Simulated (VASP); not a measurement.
# LaIn (Pm-3m) in VASP: single point with PBEsol

Aim: the single point of LaIn with PBEsol.

All numbers are computed with VASP 6.6.1; they aren't measurements. Logs are shortened: lines on timing, memory, paths and dates and some standing lists are left out, and cuts for length are marked.

## (1) The cell of the first run

The structure is cubic, space group Pm-3m (No. 221). The conventional cell has a = 3.896 Å, b = 3.896 Å, c = 3.896 Å, α = 90.00°, β = 90.00°, γ = 90.00°. La (site symmetry m-3m) has 8 In at 3.37 Å and 6 La at 3.90 Å within 4.4 Å. Within 4.4 Å of In (site symmetry m-3m) lie 8 La at 3.37 Å and 6 In at 3.90 Å.

## (2) Single point, PBEsol

INCAR

```
PREC     = Accurate       # precision mode
ENCUT    = 520            # plane-wave cutoff, eV
EDIFF    = 1E-7           # SCF threshold, eV
ISMEAR   = -1             # smearing method
SIGMA    = 0.05           # smearing width, eV
LREAL    = F              # projectors in reciprocal space
LASPH    = T              # aspherical terms in the spheres
NELM     = 60             # most SCF steps
ALGO     = Normal         # electronic algorithm
ISIF     = 2              # what is computed and relaxed
LWAVE    = F              # write WAVECAR
LCHARG   = T              # write CHGCAR
GGA      = PS             # functional
LELF     = T              # ELF
LVHAR    = T            
NBANDS   = 19             # bands
```

KPOINTS

```
regular mesh
0
Gamma
  10 10 10
```

POSCAR

```
LaIn
1.0
    3.8961704434      0.0000000000      0.0000000000
    0.0000000000      3.8961704434      0.0000000000
    0.0000000000      0.0000000000      3.8961704434
La In
1 1
Direct
    0.5000000000      0.5000000000      0.5000000000
    0.0000000000      0.0000000000      0.0000000000
```

Potentials or basis: VASP PAW PBE potentials, release 64 (La, In_d).

Launch:

```bash
> cat potpaw_PBE.64/La/POTCAR potpaw_PBE.64/In_d/POTCAR > POTCAR
> mpirun -np 1 vasp_std > vasp.out
```

OUTCAR:

```text
PREC = Accurate
   ENCUT = 520
   EDIFF = 1E-7
   ISMEAR = -1
   LREAL = F
   LASPH = T
   NELM = 60
   ISIF = 2
   GGA = PS

 ion  position               nearest neighbor table
   1  0.500  0.500  0.500-   2 3.37   2 3.37   2 3.37   2 3.37   2 3.37   2 3.37   2 3.37   2 3.37

   2  0.000  0.000  0.000-   1 3.37   1 3.37   1 3.37   1 3.37   1 3.37   1 3.37   1 3.37   1 3.37

  LATTYP: Found a simple cubic cell.
 ALAT       =     3.8961704434

  Lattice vectors:

 A1 = (   3.8961704434,   0.0000000000,   0.0000000000)
 A2 = (   0.0000000000,   3.8961704434,   0.0000000000)
 A3 = (   0.0000000000,   0.0000000000,   3.8961704434)

Analysis of symmetry for initial positions (statically):
=====================================================================
 Subroutine PRICEL returns:
 Original cell was already a primitive cell.

 Routine SETGRP: Setting up the symmetry group for a
 simple cubic supercell.

 Subroutine GETGRP returns: Found 48 space group operations
 (whereof 48 operations were pure point group operations)
 out of a pool of 48 trial point group operations.

The static configuration has the point symmetry O_h .

Analysis of symmetry for dynamics (positions and initial velocities):
=====================================================================
 Subroutine PRICEL returns:
 Original cell was already a primitive cell.

 Routine SETGRP: Setting up the symmetry group for a
 simple cubic supercell.

 Subroutine GETGRP returns: Found 48 space group operations
 (whereof 48 operations were pure point group operations)
 out of a pool of 48 trial point group operations.

The dynamic configuration has the point symmetry O_h .

 Subroutine INISYM returns: Found 48 space group operations
 (whereof 48 operations are pure point group operations),
 and found     1 'primitive' translations

----------------------------------------------------------------------------------------

                                     Primitive cell

  volume of cell :      59.1444

  direct lattice vectors                    reciprocal lattice vectors
     3.896170443  0.000000000  0.000000000     0.256662283  0.000000000  0.000000000
     0.000000000  3.896170443  0.000000000     0.000000000  0.256662283  0.000000000
     0.000000000  0.000000000  3.896170443     0.000000000  0.000000000  0.256662283

  length of vectors
     3.896170443  3.896170443  3.896170443     0.256662283  0.256662283  0.256662283

  position of ions in fractional coordinates (direct lattice)
     0.500000000  0.500000000  0.500000000
     0.000000000  0.000000000  0.000000000

  ion indices of the primitive-cell ions
   primitive index   ion index
                 1           1
                 2           2

----------------------------------------------------------------------------------------

 KPOINTS: regular mesh

Automatic generation of k-mesh.
 Grid dimensions read from file:
 generate k-points for:   10   10   10

 Generating k-lattice:

  Cartesian coordinates                     Fractional coordinates (reciprocal lattice)
     0.025666228  0.000000000  0.000000000     0.100000000  0.000000000  0.000000000
     0.000000000  0.025666228  0.000000000     0.000000000  0.100000000  0.000000000
     0.000000000  0.000000000  0.025666228     0.000000000  0.000000000  0.100000000

  Length of vectors
     0.025666228  0.025666228  0.025666228

  Shift w.r.t. Gamma in fractional coordinates (k-lattice)
     0.000000000  0.000000000  0.000000000

 Subroutine IBZKPT returns following result:
 ===========================================

 Found     56 irreducible k-points:

 Following reciprocal coordinates:
            Coordinates               Weight
  0.000000  0.000000  0.000000      1.000000
  0.100000  0.000000  0.000000      6.000000
  0.200000  0.000000  0.000000      6.000000
  0.300000  0.000000  0.000000      6.000000
  0.400000  0.000000  0.000000      6.000000
  0.500000  0.000000  0.000000      3.000000
[... 16 lines left out ...]
  0.200000  0.100000  0.100000     24.000000
  0.300000  0.100000  0.100000     24.000000
 [... further k-points ...]
   k-points           NKPTS =     56   k-points in BZ     NKDIM =     56   number of bands    NBANDS=     19
   number of dos      NEDOS =    301   number of ions     NIONS =      2
   total plane-waves  NPLWV =  27000
   dimension x,y,z NGX =    30 NGY =   30 NGZ =   30
   dimension x,y,z NGXF=    60 NGYF=   60 NGZF=   60
   ions per type =               1   1
   NGX,Y,Z   is equivalent  to a cutoff of  12.80, 12.80, 12.80 a.u.
   NGXF,Y,Z  is equivalent  to a cutoff of  25.60, 25.60, 25.60 a.u.
 SYSTEM =  unknown system
   PREC   = accura    normal or accurate (medium, high low for compatibility)
   ISTART =      0    job   : 0-new  1-cont  2-samecut
   ICHARG =      2    charge: 1-file 2-atom 10-const
   ISPIN  =      1    spin polarized calculation?
   LNONCOLLINEAR =      F non collinear calculations
   LSORBIT =      F    spin-orbit coupling
   LASPH  =      T    aspherical Exc in radial PAW
   ENCUT  =  520.0 eV  38.22 Ry    6.18 a.u.   7.24  7.24  7.24*2*pi/ulx,y,z
   NELM   =     60;   NELMIN=  2; NELMDL= -5     # of ELM steps
   EDIFF  = 0.1E-06   stopping-criterion for ELM
   LREAL  =      F    real-space projection
   EDIFFG = 0.1E-05   stopping-criterion for IOM
   NSW    =      0    number of steps for IOM
   IBRION =     -1    ionic relax: 0-MD 1-quasi-New 2-CG
   NFREE  =      0    steps in history (QN), initial steepest desc. (CG)
   ISIF   =      2    stress and relaxation
   ISYM   =      2    0-nonsym 1-usesym 2-fastsym
   POTIM  = 0.5000    time-step for ionic-motion
   TEBEG  =    0.0;   TEEND  =   0.0 temperature during run
   PSTRESS=    0.0 pullay stress
   NELECT =      24.0000    total number of electrons
   NUPDOWN=      -1.0000    fix difference up-down
   EMIN   =  10.00;   EMAX   =-10.00  energy-range for DOS
   EFERMI =   0.00;   METHOD = LEGACY
   ISMEAR =    -1;   SIGMA  =   0.05  broadening in eV -4-tet -1-fermi 0-gaus
   EFERMI_NEDOS =   21; number of points for ismear=-14 and -15
   IALGO  =     38    algorithm
   IMIX   =      4    mixing-type and parameters
     AMIX     =   0.40;   BMIX     =  1.00
     AMIX_MAG =   1.60;   BMIX_MAG =  1.00
  volume/ion in A,a.u.               =      29.57       199.56
  Fermi-wavevector in a.u.,A,eV,Ry     =   1.212013  2.290373 19.986627  1.468976
  Thomas-Fermi vector in A             =   2.347511
   LORBIT       =      0    0 simple, 1 ext, 2 COOP (PROOUT), +10 PAW based schemes
   GGA     = PS    functional components
   LHFCALC =     F    Hartree Fock is set to
   AEXX    =    0.0000 exact exchange contribution
   IVDW    =     0    specifies the selected vdW correction
   LEPSILON=     F    determine dielectric tensor
   LRPA    =     F    only Hartree local field effects (RPA)
 non-spin polarized calculation
  energy-cutoff  :      520.00
  volume of cell :       59.14
 maximum number of plane-waves:      1622
 NGX is ok and might be reduce to    30
   NGX = 15   NGY = 15   NGZ = 15

 number of electron      23.9999996 magnetization

 Free energy of the ion-electron system (eV)
  ---------------------------------------------------
  ext. energy  EPLUGINS =         0.00000000
  ---------------------------------------------------
  free energy    TOTEN  =        -9.39297714 eV

  energy without entropy =       -9.38207119  energy(sigma->0) =       -9.38752417

 E-fermi :   8.1639     XC(G=0): -10.2807

 val. band max:        8.1266820133   @ k =   0.4000   0.1000   0.1000
 cond. band min:       8.1812605213   @ k =   0.5000   0.0000   0.0000
 fundamental gap:      0.0545785079
 Fermi energy:         8.1638738716

 k-point     1 :       0.0000    0.0000    0.0000
  band No.  band energies     occupation
      1     -24.6131      2.00000
      2      -8.0883      2.00000
      3      -8.0883      2.00000
      4      -8.0883      2.00000
      5      -5.9375      2.00000
      6      -5.9375      2.00000
[... 11 lines left out ...]
     18      10.0999      0.00000
     19      10.3104      0.00000

 k-point     2 :       0.1000    0.0000    0.0000
  band No.  band energies     occupation
      1     -24.6088      2.00000
      2      -8.1567      2.00000
      3      -8.0877      2.00000
      4      -8.0877      2.00000
      5      -5.9365      2.00000
      6      -5.9252      2.00000
[... 11 lines left out ...]
     18      10.1033      0.00000
     19      10.3062      0.00000

 k-point     3 :       0.2000    0.0000    0.0000
  band No.  band energies     occupation
      1     -24.5975      2.00000
      2      -8.3290      2.00000
      3      -8.0859      2.00000
      4      -8.0859      2.00000
      5      -5.9339      2.00000
      6      -5.8938      2.00000
[... 11 lines left out ...]
     18      10.1168      0.00000
     19      10.2953      0.00000

 k-point     4 :       0.3000    0.0000    0.0000
  band No.  band energies     occupation
      1     -24.5835      2.00000
      2      -8.5300      2.00000
      3      -8.0838      2.00000
      4      -8.0838      2.00000
      5      -5.9306      2.00000
      6      -5.8832      2.00000
[... 11 lines left out ...]
     18      10.1387      0.00000
     19      10.2821      0.00000

 k-point     5 :       0.4000    0.0000    0.0000
  band No.  band energies     occupation
      1     -24.5720      2.00000
      2      -8.6845      2.00000
      3      -8.0823      2.00000
      4      -8.0823      2.00000
      5      -5.9280      2.00000
      6      -5.8819      2.00000
[... 11 lines left out ...]
     18      10.1578      0.00000
     19      10.2717      0.00000
[... 334 lines left out ...]
      2      -8.5977      2.00000
      3      -8.5977      2.00000
      4      -7.9686      2.00000
      5      -5.9469      2.00000
      6      -5.9212      2.00000
[... 11 lines left out ...]
     18      10.4512      0.00000
     19      10.4533      0.00000

 k-point    22 :       0.1000    0.1000    0.1000
  band No.  band energies     occupation
      1     -24.6003      2.00000
      2      -8.1712      2.00000
      3      -8.1414      2.00000
      4      -8.1414      2.00000
      5      -5.9192      2.00000
      6      -5.9192      2.00000
[... 11 lines left out ...]
     18      10.1274      0.00000
     19      10.2953      0.00000

 k-point    23 :       0.2000    0.1000    0.1000
  band No.  band energies     occupation
      1     -24.5891      2.00000
      2      -8.3194      2.00000
      3      -8.1453      2.00000
      4      -8.1390      2.00000
      5      -5.9186      2.00000
      6      -5.8957      2.00000
[... 11 lines left out ...]
     18      10.1439      0.00000
     19      10.2816      0.00000

 k-point    24 :       0.3000    0.1000    0.1000
  band No.  band energies     occupation
      1     -24.5753      2.00000
      2      -8.5118      2.00000
      3      -8.1362      2.00000
      4      -8.1309      2.00000
      5      -5.9166      2.00000
      6      -5.8932      2.00000
[... 11 lines left out ...]
     18      10.1655      0.00000
     19      10.2744      0.00000

 [... further k-points ...]

------------------------ aborting loop because EDIFF is reached ----------------------------------------

  FORCE on cell =-STRESS in cart. coord.  units (eV):
  Direction    XX          YY          ZZ          XY          YZ          ZX
  --------------------------------------------------------------------------------------
  -------------------------------------------------------------------------------------
  Total       -0.0301857     -0.0301857     -0.0301857      0.0000000      0.0000000     -0.0000000
  in kB       -0.8177082     -0.8177082     -0.8177082      0.0000000      0.0000000     -0.0000000
  external PRESSURE =      -0.8177082 kB  Pullay stress =       0.0000000 kB

 VOLUME and BASIS-vectors are now :
 -----------------------------------------------------------------------------
  energy-cutoff  :      520.00
  volume of cell :       59.14
      direct lattice vectors                 reciprocal lattice vectors
     3.896170443  0.000000000  0.000000000     0.256662283  0.000000000  0.000000000
     0.000000000  3.896170443  0.000000000     0.000000000  0.256662283  0.000000000
     0.000000000  0.000000000  3.896170443     0.000000000  0.000000000  0.256662283

 POSITION                                       TOTAL-FORCE (eV/Angst)
 -----------------------------------------------------------------------------------
      1.94809      1.94809      1.94809         0.000000      0.000000      0.000000
      0.00000      0.00000      0.00000         0.000000      0.000000      0.000000
 -----------------------------------------------------------------------------------
    total drift:                                0.000000     -0.000000     -0.000000

  FREE ENERGIE OF THE ION-ELECTRON SYSTEM (eV)
  ---------------------------------------------------
  free  energy   TOTEN  =        -9.3929771396 eV

  energy  without entropy=       -9.3820711933  energy(sigma->0) =       -9.38752417
```

Wall time 2.1 min (1 thread of Intel Xeon 8259CL, shared host); peak memory 0.23 GiB.

What came out:

```yaml
Free_energy: -9.3930 eV
Pressure: -0.1 GPa
Band_gap_on_the_k_mesh: zero (bands 12 and 13 overlap by 2.65 eV)
```

Levels at points of the mesh, in eV from the Fermi level:
```tsv
k point	band 9	band 10	band 11	band 12	band 13	band 14	band 15	band 16
(0.00, 0.00, 0.00)	-14.05	-7.06	-0.48	-0.48	1.59	1.59	1.59	1.94
(0.50, 0.00, 0.00)	-13.98	-4.76	-3.15	0.02	0.58	0.58	1.64	1.86
(0.50, 0.50, 0.00)	-13.95	-5.24	-0.41	-0.41	0.05	1.64	1.89	1.89
(0.50, 0.50, 0.50)	-13.94	-3.05	-2.51	-2.51	-2.51	1.96	1.96	1.96
```

Caveat: the PAW data sets were made with another functional, which shifts forces and pressure a little; spin-orbit coupling is left out, which moves the levels of the heavy elements.
